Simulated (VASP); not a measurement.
# Ti3InC (P4/mmm) in VASP: further runs

Ti3InC is run at these levels: PBEsol; tasks: single point.

Everything below comes from runs of VASP 6.6.1. Logs are shortened: lines on timing, memory, paths and dates and some standing lists are left out, and cuts for length are marked.

## (1) The cell of the first run

It takes space group P4/mmm (No. 123, tetragonal). The conventional cell has a = 4.190 Å, b = 4.190 Å, c = 3.711 Å, α = 90.00°, β = 90.00°, γ = 90.00°. Ti (site symmetry 4/mmm) has 2 C at 1.86 Å within 2.5 Å. Within 2.8 Å of Ti (site symmetry mmm) lie 2 C at 2.09 Å and 4 Ti at 2.80 Å and 4 In at 2.80 Å. Within 3.8 Å of In (site symmetry 4/mmm) lie 12 Ti at 2.80 to 2.96 Å and 8 C at 3.50 Å and 2 In at 3.71 Å. Within 2.5 Å of C (site symmetry 4/mmm) lie 6 Ti at 1.86 to 2.09 Å.

## (2) Single point, PBEsol (13.03 Å³/atom)

The input, INCAR:

```
PREC     = Accurate       # precision mode
ENCUT    = 520            # plane-wave cutoff, eV
EDIFF    = 1E-6           # SCF threshold, eV
ISMEAR   = 0              # smearing method
SIGMA    = 0.15           # smearing width, eV
LREAL    = F              # projectors in reciprocal space
LASPH    = T              # aspherical terms in the spheres
NELM     = 80             # most SCF steps
ALGO     = Normal         # electronic algorithm
ISIF     = 2              # what is computed and relaxed
LWAVE    = F              # write WAVECAR
LCHARG   = F              # write CHGCAR
GGA      = PS             # functional
NBANDS   = 34             # bands
```

The input, KPOINTS:

```
regular mesh
0
Gamma
  10 10 10
```

The input, POSCAR:

```
Ti3InC
1.0
    4.1898468430      0.0000000000      0.0000000000
    0.0000000000      4.1898468430      0.0000000000
    0.0000000000      0.0000000000      3.7109473488
Ti In C
3 1 1
Direct
    0.5000000000      0.5000000000      0.0000000000
    0.5000000000      0.0000000000      0.5000000000
    0.0000000000      0.5000000000      0.5000000000
    0.0000000000      0.0000000000      0.0000000000
    0.5000000000      0.5000000000      0.5000000000
```

Potentials or basis: VASP PAW PBE potentials, release 64 (Ti_sv, In_d, C).

The run is started by

```console
> cat potpaw_PBE.64/Ti_sv/POTCAR potpaw_PBE.64/In_d/POTCAR potpaw_PBE.64/C/POTCAR > POTCAR
> mpirun -np 1 vasp_std > vasp.out
```

OUTCAR:

```text
PREC = Accurate
   ENCUT = 520
   EDIFF = 1E-6
   ISMEAR = 0
   LREAL = F
   LASPH = T
   NELM = 80
   ISIF = 2
   GGA = PS

 ion  position               nearest neighbor table
   1  0.500  0.500  0.000-   5 1.86   5 1.86   2 2.80   2 2.80   3 2.80   3 2.80   2 2.80   2 2.80
                             3 2.80   3 2.80   4 2.96   4 2.96   4 2.96   4 2.96
   2  0.500  0.000  0.500-   5 2.09   5 2.09   1 2.80   1 2.80   4 2.80   1 2.80   4 2.80   1 2.80
                             4 2.80   4 2.80
   3  0.000  0.500  0.500-   5 2.09   5 2.09   1 2.80   1 2.80   4 2.80   4 2.80   4 2.80   1 2.80
                             4 2.80   1 2.80
   4  0.000  0.000  0.000-   2 2.80   3 2.80   2 2.80   3 2.80   3 2.80   3 2.80   2 2.80   2 2.80
                             1 2.96   1 2.96   1 2.96   1 2.96
   5  0.500  0.500  0.500-   1 1.86   1 1.86   3 2.09   2 2.09   2 2.09   3 2.09

  LATTYP: Found a simple tetragonal cell.
 ALAT       =     4.1898468430
 C/A-ratio  =     0.8857000000

  Lattice vectors:

 A1 = (   4.1898468430,   0.0000000000,   0.0000000000)
 A2 = (   0.0000000000,   4.1898468430,   0.0000000000)
 A3 = (   0.0000000000,   0.0000000000,   3.7109473488)

Analysis of symmetry for initial positions (statically):
=====================================================================
 Subroutine PRICEL returns:
 Original cell was already a primitive cell.

 Routine SETGRP: Setting up the symmetry group for a
 simple tetragonal supercell.

 Subroutine GETGRP returns: Found 16 space group operations
 (whereof 16 operations were pure point group operations)
 out of a pool of 16 trial point group operations.

The static configuration has the point symmetry D_4h.

Analysis of symmetry for dynamics (positions and initial velocities):
=====================================================================
 Subroutine PRICEL returns:
 Original cell was already a primitive cell.

 Routine SETGRP: Setting up the symmetry group for a
 simple tetragonal supercell.

 Subroutine GETGRP returns: Found 16 space group operations
 (whereof 16 operations were pure point group operations)
 out of a pool of 16 trial point group operations.

The dynamic configuration has the point symmetry D_4h.

 Subroutine INISYM returns: Found 16 space group operations
 (whereof 16 operations are pure point group operations),
 and found     1 'primitive' translations

----------------------------------------------------------------------------------------

                                     Primitive cell

  volume of cell :      65.1450

  direct lattice vectors                    reciprocal lattice vectors
     4.189846843  0.000000000  0.000000000     0.238672209  0.000000000  0.000000000
     0.000000000  4.189846843  0.000000000     0.000000000  0.238672209  0.000000000
     0.000000000  0.000000000  3.710947349     0.000000000  0.000000000  0.269472969

  length of vectors
     4.189846843  4.189846843  3.710947349     0.238672209  0.238672209  0.269472969

  position of ions in fractional coordinates (direct lattice)
     0.500000000  0.500000000  0.000000000
     0.500000000  0.000000000  0.500000000
     0.000000000  0.500000000  0.500000000
     0.000000000  0.000000000  0.000000000
     0.500000000  0.500000000  0.500000000

  ion indices of the primitive-cell ions
   primitive index   ion index
                 1           1
                 2           2
                 3           3
                 4           4
                 5           5

----------------------------------------------------------------------------------------

 KPOINTS: regular mesh

Automatic generation of k-mesh.
 Grid dimensions read from file:
 generate k-points for:   10   10   10

 Generating k-lattice:

  Cartesian coordinates                     Fractional coordinates (reciprocal lattice)
     0.023867221  0.000000000  0.000000000     0.100000000  0.000000000  0.000000000
     0.000000000  0.023867221  0.000000000     0.000000000  0.100000000  0.000000000
     0.000000000  0.000000000  0.026947297     0.000000000  0.000000000  0.100000000

  Length of vectors
     0.023867221  0.023867221  0.026947297

  Shift w.r.t. Gamma in fractional coordinates (k-lattice)
     0.000000000  0.000000000  0.000000000

 Subroutine IBZKPT returns following result:
 ===========================================

 Found    126 irreducible k-points:

 Following reciprocal coordinates:
            Coordinates               Weight
  0.000000  0.000000  0.000000      1.000000
  0.100000  0.000000  0.000000      4.000000
  0.200000  0.000000  0.000000      4.000000
  0.300000  0.000000  0.000000      4.000000
  0.400000  0.000000  0.000000      4.000000
  0.500000  0.000000  0.000000      2.000000
[... 16 lines left out ...]
  0.100000  0.000000  0.100000      8.000000
  0.200000  0.000000  0.100000      8.000000
 [... further k-points ...]
   k-points           NKPTS =    126   k-points in BZ     NKDIM =    126   number of bands    NBANDS=     34
   number of dos      NEDOS =    301   number of ions     NIONS =      5
   total plane-waves  NPLWV =  28672
   dimension x,y,z NGX =    32 NGY =   32 NGZ =   28
   dimension x,y,z NGXF=    64 NGYF=   64 NGZF=   56
   ions per type =               3   1   1
   NGX,Y,Z   is equivalent  to a cutoff of  12.70, 12.70, 12.54 a.u.
   NGXF,Y,Z  is equivalent  to a cutoff of  25.39, 25.39, 25.09 a.u.
 SYSTEM =  unknown system
   PREC   = accura    normal or accurate (medium, high low for compatibility)
   ISTART =      0    job   : 0-new  1-cont  2-samecut
   ICHARG =      2    charge: 1-file 2-atom 10-const
   ISPIN  =      1    spin polarized calculation?
   LNONCOLLINEAR =      F non collinear calculations
   LSORBIT =      F    spin-orbit coupling
   LASPH  =      T    aspherical Exc in radial PAW
   ENCUT  =  520.0 eV  38.22 Ry    6.18 a.u.   7.79  7.79  6.90*2*pi/ulx,y,z
   NELM   =     80;   NELMIN=  2; NELMDL= -5     # of ELM steps
   EDIFF  = 0.1E-05   stopping-criterion for ELM
   LREAL  =      F    real-space projection
   EDIFFG = 0.1E-04   stopping-criterion for IOM
   NSW    =      0    number of steps for IOM
   IBRION =     -1    ionic relax: 0-MD 1-quasi-New 2-CG
   NFREE  =      0    steps in history (QN), initial steepest desc. (CG)
   ISIF   =      2    stress and relaxation
   ISYM   =      2    0-nonsym 1-usesym 2-fastsym
   POTIM  = 0.5000    time-step for ionic-motion
   TEBEG  =    0.0;   TEEND  =   0.0 temperature during run
   PSTRESS=    0.0 pullay stress
   NELECT =      53.0000    total number of electrons
   NUPDOWN=      -1.0000    fix difference up-down
   EMIN   =  10.00;   EMAX   =-10.00  energy-range for DOS
   EFERMI =   0.00;   METHOD = LEGACY
   ISMEAR =     0;   SIGMA  =   0.15  broadening in eV -4-tet -1-fermi 0-gaus
   EFERMI_NEDOS =   21; number of points for ismear=-14 and -15
   IALGO  =     38    algorithm
   IMIX   =      4    mixing-type and parameters
     AMIX     =   0.40;   BMIX     =  1.00
     AMIX_MAG =   1.60;   BMIX_MAG =  1.00
  volume/ion in A,a.u.               =      13.03        87.92
  Fermi-wavevector in a.u.,A,eV,Ry     =   1.528292  2.888054 31.778820  2.335677
  Thomas-Fermi vector in A             =   2.636071
   LORBIT       =      0    0 simple, 1 ext, 2 COOP (PROOUT), +10 PAW based schemes
   GGA     = PS    functional components
   LHFCALC =     F    Hartree Fock is set to
   AEXX    =    0.0000 exact exchange contribution
   IVDW    =     0    specifies the selected vdW correction
   LEPSILON=     F    determine dielectric tensor
   LRPA    =     F    only Hartree local field effects (RPA)
 non-spin polarized calculation
 Gauss-broadening in eV      SIGMA  =   0.15
  energy-cutoff  :      520.00
  volume of cell :       65.15
 maximum number of plane-waves:      1780
 NGX is ok and might be reduce to    32
   NGX = 15   NGY = 15   NGZ = 13

 number of electron      52.9999999 magnetization

 Free energy of the ion-electron system (eV)
  ---------------------------------------------------
  ext. energy  EPLUGINS =         0.00000000
  ---------------------------------------------------
  free energy    TOTEN  =       -39.36549204 eV

  energy without entropy =      -39.31466259  energy(sigma->0) =      -39.34007731

 E-fermi :  10.9258     XC(G=0): -12.6960

 val. band max:       10.9214080611   @ k =   0.4000   0.3000   0.2000
 cond. band min:      10.9282310020   @ k =   0.5000   0.3000   0.1000
 fundamental gap:      0.0068229410
 Fermi energy:        10.9257725519

 k-point     1 :       0.0000    0.0000    0.0000
  band No.  band energies     occupation
      1     -45.4883      2.00000
      2     -45.3936      2.00000
      3     -44.9523      2.00000
      4     -22.1184      2.00000
      5     -22.1184      2.00000
      6     -22.0685      2.00000
[... 26 lines left out ...]
     33      13.4351      0.00000
     34      13.5989      0.00000

 k-point     2 :       0.1000    0.0000    0.0000
  band No.  band energies     occupation
      1     -45.4856      2.00000
      2     -45.3954      2.00000
      3     -44.9531      2.00000
      4     -22.1107      2.00000
      5     -22.1067      2.00000
      6     -22.0608      2.00000
[... 26 lines left out ...]
     33      13.8518      0.00000
     34      14.3244      0.00000

 k-point     3 :       0.2000    0.0000    0.0000
  band No.  band energies     occupation
      1     -45.4779      2.00000
      2     -45.4009      2.00000
      3     -44.9554      2.00000
      4     -22.0885      2.00000
      5     -22.0730      2.00000
      6     -22.0391      2.00000
[... 26 lines left out ...]
     33      14.1685      0.00000
     34      14.2012      0.00000
[... 704 lines left out ...]
 k-point    23 :       0.1000    0.0000    0.1000
  band No.  band energies     occupation
      1     -45.4837      2.00000
      2     -45.3952      2.00000
      3     -44.9549      2.00000
      4     -22.1067      2.00000
      5     -22.1029      2.00000
      6     -22.0457      2.00000
[... 26 lines left out ...]
     33      14.1383      0.00000
     34      14.2878      0.00000

 k-point    24 :       0.2000    0.0000    0.1000
  band No.  band energies     occupation
      1     -45.4762      2.00000
      2     -45.4007      2.00000
      3     -44.9570      2.00000
      4     -22.0904      2.00000
      5     -22.0806      2.00000
      6     -22.0134      2.00000
[... 26 lines left out ...]
     33      14.0627      0.00000
     34      14.2307      0.00000

 [... further k-points ...]
[... 5 lines left out ...]
  --------------------------------------------------------------------------------------
  -------------------------------------------------------------------------------------
  Total        5.9639102      5.9639102     24.4144370      0.0000000     -0.0000000     -0.0000000
  in kB      146.6765180    146.6765180    600.4491143      0.0000000     -0.0000000     -0.0000000
  external PRESSURE =     297.9340501 kB  Pullay stress =       0.0000000 kB

 VOLUME and BASIS-vectors are now :
 -----------------------------------------------------------------------------
  energy-cutoff  :      520.00
  volume of cell :       65.15
      direct lattice vectors                 reciprocal lattice vectors
     4.189846843  0.000000000  0.000000000     0.238672209  0.000000000  0.000000000
     0.000000000  4.189846843  0.000000000     0.000000000  0.238672209  0.000000000
     0.000000000  0.000000000  3.710947349     0.000000000  0.000000000  0.269472969

 POSITION                                       TOTAL-FORCE (eV/Angst)
 -----------------------------------------------------------------------------------
      2.09492      2.09492      0.00000         0.000000      0.000000      0.000000
      2.09492      0.00000      1.85547         0.000000      0.000000      0.000000
      0.00000      2.09492      1.85547         0.000000      0.000000      0.000000
      0.00000      0.00000      0.00000         0.000000      0.000000      0.000000
      2.09492      2.09492      1.85547         0.000000      0.000000      0.000000
 -----------------------------------------------------------------------------------
    total drift:                                0.000000     -0.000000     -0.000000

  FREE ENERGIE OF THE ION-ELECTRON SYSTEM (eV)
  ---------------------------------------------------
  free  energy   TOTEN  =       -39.3654920377 eV

  energy  without entropy=      -39.3146625913  energy(sigma->0) =      -39.34007731
```

It took 1.8 min on 1 thread of Intel Xeon 6975P-C (Granite Rapids), shared host; peak memory 0.36 GiB.

What came out:

* Free energy: -39.3655 eV
* Pressure: 29.8 GPa
* Band gap on the k mesh: zero (an odd number of electrons rules out a gap without spin polarisation)

Stress tensor (GPa, compression positive):
```
14.67  0.00  0.00
 0.00 14.67  0.00
 0.00  0.00 60.04
```

Levels at points of the mesh, in eV from the Fermi level:
| k point | band 25 | band 26 | band 27 | band 28 | band 29 | band 30 |
| --- | --- | --- | --- | --- | --- | --- |
| (0.00, 0.00, 0.00) | -1.37 | -1.37 | -0.38 | 1.75 | 1.75 | 2.14 |
| (0.50, 0.00, 0.00) | -1.17 | -1.06 | -0.31 | 0.33 | 1.30 | 1.78 |
| (0.50, 0.50, 0.00) | -1.28 | 0.22 | 0.22 | 0.70 | 0.70 | 1.25 |
| (0.00, 0.00, 0.50) | -1.95 | -1.15 | 0.06 | 1.33 | 1.33 | 1.38 |
| (0.50, 0.00, 0.50) | -2.02 | 0.04 | 0.22 | 0.30 | 1.32 | 1.35 |
| (0.50, 0.50, 0.50) | -1.37 | -0.38 | 0.07 | 0.40 | 0.40 | 1.48 |

Caveat: the cell stands under pressure; the PAW data sets were made with another functional, which shifts forces and pressure a little; spin-orbit coupling is left out, which moves the levels of the heavy elements.

## (3) Single point, PBEsol (13.62 Å³/atom)

This run uses another cell than the first one, of 13.62 Å³/atom.

The input, INCAR:

```
SYSTEM = Ti3InC
PREC = Accurate ; ENCUT = 520
EDIFF = 1E-6 ; ISMEAR = 0
SIGMA = 0.15 ; LREAL = .False.
LASPH = .True. ; NELM = 60
ALGO = Normal ; ISIF = 2
LWAVE = .False. ; LCHARG = .False.
GGA = PS ; NBANDS = 34
```

The input, KPOINTS:

```
regular mesh
0
Gamma
  10 10 10
  0 0 0
```

POSCAR, as its differences from that of step 2:

```diff
@@ -2,5 +2,5 @@
 1.0
-    4.1898468430      0.0000000000      0.0000000000
-    0.0000000000      4.1898468430      0.0000000000
-    0.0000000000      0.0000000000      3.7109473488
+    3.8434816127      0.0000000000      0.0000000000
+    0.0000000000      3.8434816127      0.0000000000
+    0.0000000000      0.0000000000      4.6106405425
 Ti In C
```

Potentials or basis: VASP PAW PBE potentials, release 64 (Ti_sv, In_d, C).

The run is started by

```console
> cat potpaw_PBE.64/Ti_sv/POTCAR potpaw_PBE.64/In_d/POTCAR potpaw_PBE.64/C/POTCAR > POTCAR
> mpirun -np 1 vasp_std > vasp.out
```

Run time: 2.8 min. Hardware: 1 thread of Intel Xeon 6975P-C (Granite Rapids), shared host; peak memory 0.36 GiB.

Results (log left out):

| Item | Value |
| --- | --- |
| Free energy | -39.1433 eV |
| Pressure | 22.8 GPa |
| Band gap on the k mesh | zero (an odd number of electrons rules out a gap without spin polarisation) |

Stress tensor (GPa, compression positive):
```
 40.35   0.00   0.00
  0.00  40.35   0.00
  0.00   0.00 -12.16
```

Levels at points of the mesh, in eV from the Fermi level:
```
           k point  band 23  band 24  band 25  band 26  band 27  band 28  band 29  band 30  band 31  band 32
(0.00, 0.00, 0.00)    -1.19    -1.19    -0.99    -0.81    -0.81     1.53     1.61     2.08     2.19     2.19
(0.50, 0.00, 0.00)    -2.23    -2.15    -1.09    -0.73    -0.08     1.22     1.35     1.40     1.77     1.85
(0.50, 0.50, 0.00)    -2.39    -2.39    -2.09     0.18     0.18     0.77     0.77     1.74     2.23     2.37
(0.00, 0.00, 0.50)    -1.32    -1.32    -1.06    -1.06    -0.24    -0.18     1.42     1.97     2.39     2.39
(0.50, 0.00, 0.50)    -2.57    -2.40    -1.22    -0.10     0.54     0.74     1.00     1.27     1.86     2.03
(0.50, 0.50, 0.50)    -1.52    -1.52    -1.04    -0.34    -0.34     0.76     0.76     1.35     1.57     1.80
```

Caveat: the cell stands under pressure; the PAW data sets were made with another functional, which shifts forces and pressure a little; spin-orbit coupling is left out, which moves the levels of the heavy elements.

## (4) Single point, PBEsol (16.58 Å³/atom)

This run uses another cell than the first one, of 16.58 Å³/atom.

The input, INCAR:

```
SYSTEM = Ti3InC
  PREC = Accurate
  ENCUT = 520
  EDIFF = 1E-6
  ISMEAR = 0
  SIGMA = 0.15
  LREAL = .False.
  LASPH = .True.
  NELM = 60
  ALGO = Normal
  ISIF = 2
  LWAVE = .False.
  LCHARG = .False.
  GGA = PS
  NBANDS = 34
```

KPOINTS is that of step 3.

POSCAR, as its differences from that of step 3:

```diff
@@ -2,5 +2,5 @@
 1.0
-    3.8434816127      0.0000000000      0.0000000000
-    0.0000000000      3.8434816127      0.0000000000
-    0.0000000000      0.0000000000      4.6106405425
+    4.1877401042      0.0000000000      0.0000000000
+    0.0000000000      4.1877401042      0.0000000000
+    0.0000000000      0.0000000000      4.7279585777
 Ti In C
```

The run is started by

```console
> cat potpaw_PBE.64/Ti_sv/POTCAR potpaw_PBE.64/In_d/POTCAR potpaw_PBE.64/C/POTCAR > POTCAR
> mpirun -np 1 vasp_std > vasp.out
```

It took 4.2 min on 1 thread of AMD EPYC 7R13 (Zen 3), shared host; peak memory 0.39 GiB.

The run converged. Its results:

```
Free energy            : -39.9896 eV
Pressure               : -11.9 GPa
Band gap on the k mesh : zero (an odd number of electrons rules out a gap without spin polarisation)
```

Stress tensor (GPa, compression positive):
```
 -6.23   0.00   0.00
  0.00  -6.23   0.00
  0.00   0.00 -23.16
```

Levels at points of the mesh, in eV from the Fermi level:
| k point | band 24 | band 25 | band 26 | band 27 | band 28 | band 29 | band 30 | band 31 |
| --- | --- | --- | --- | --- | --- | --- | --- | --- |
| (0.00, 0.00, 0.00) | -1.08 | -1.03 | -1.02 | -1.02 | 1.12 | 1.42 | 1.51 | 1.51 |
| (0.50, 0.00, 0.00) | -1.74 | -1.10 | -0.67 | -0.18 | 0.82 | 0.96 | 0.99 | 1.31 |
| (0.50, 0.50, 0.00) | -2.09 | -1.62 | 0.10 | 0.10 | 0.50 | 0.50 | 1.21 | 1.44 |
| (0.00, 0.00, 0.50) | -1.05 | -1.05 | -0.95 | -0.24 | 0.01 | 0.90 | 1.45 | 1.64 |
| (0.50, 0.00, 0.50) | -2.00 | -1.16 | -0.01 | 0.31 | 0.48 | 0.76 | 0.79 | 1.34 |
| (0.50, 0.50, 0.50) | -1.56 | -1.29 | -0.17 | -0.17 | 0.48 | 0.48 | 0.80 | 0.99 |

Caveat: the cell stands under tension; the PAW data sets were made with another functional, which shifts forces and pressure a little; spin-orbit coupling is left out, which moves the levels of the heavy elements.

## (5) The runs side by side

```tsv
cell	gap on the mesh (eV)	pressure (GPa)
a = 4.190, b = 4.190, c = 3.711 Å, 5 atoms	none	29.8
a = 3.843, b = 3.843, c = 4.611 Å, 5 atoms	none	22.8
a = 4.188, b = 4.188, c = 4.728 Å, 5 atoms	none	-11.9
```

Alike in all rows: task single point; level PBEsol; potentials or basis VASP PAW PBE potentials, release 64 (Ti_sv, In_d, C); no spin polarisation; k mesh 10 × 10 × 10; cutoff (eV) 520; smearing gaussian 0.15 eV.

Caveats: the PAW data sets were made with another functional, which shifts forces and pressure a little; spin-orbit coupling is left out, which moves the levels of the heavy elements; the cell stands under pressure (at least some runs); the cell stands under tension (at least some runs).

Absolute energies hang on the potentials; compare differences alone.
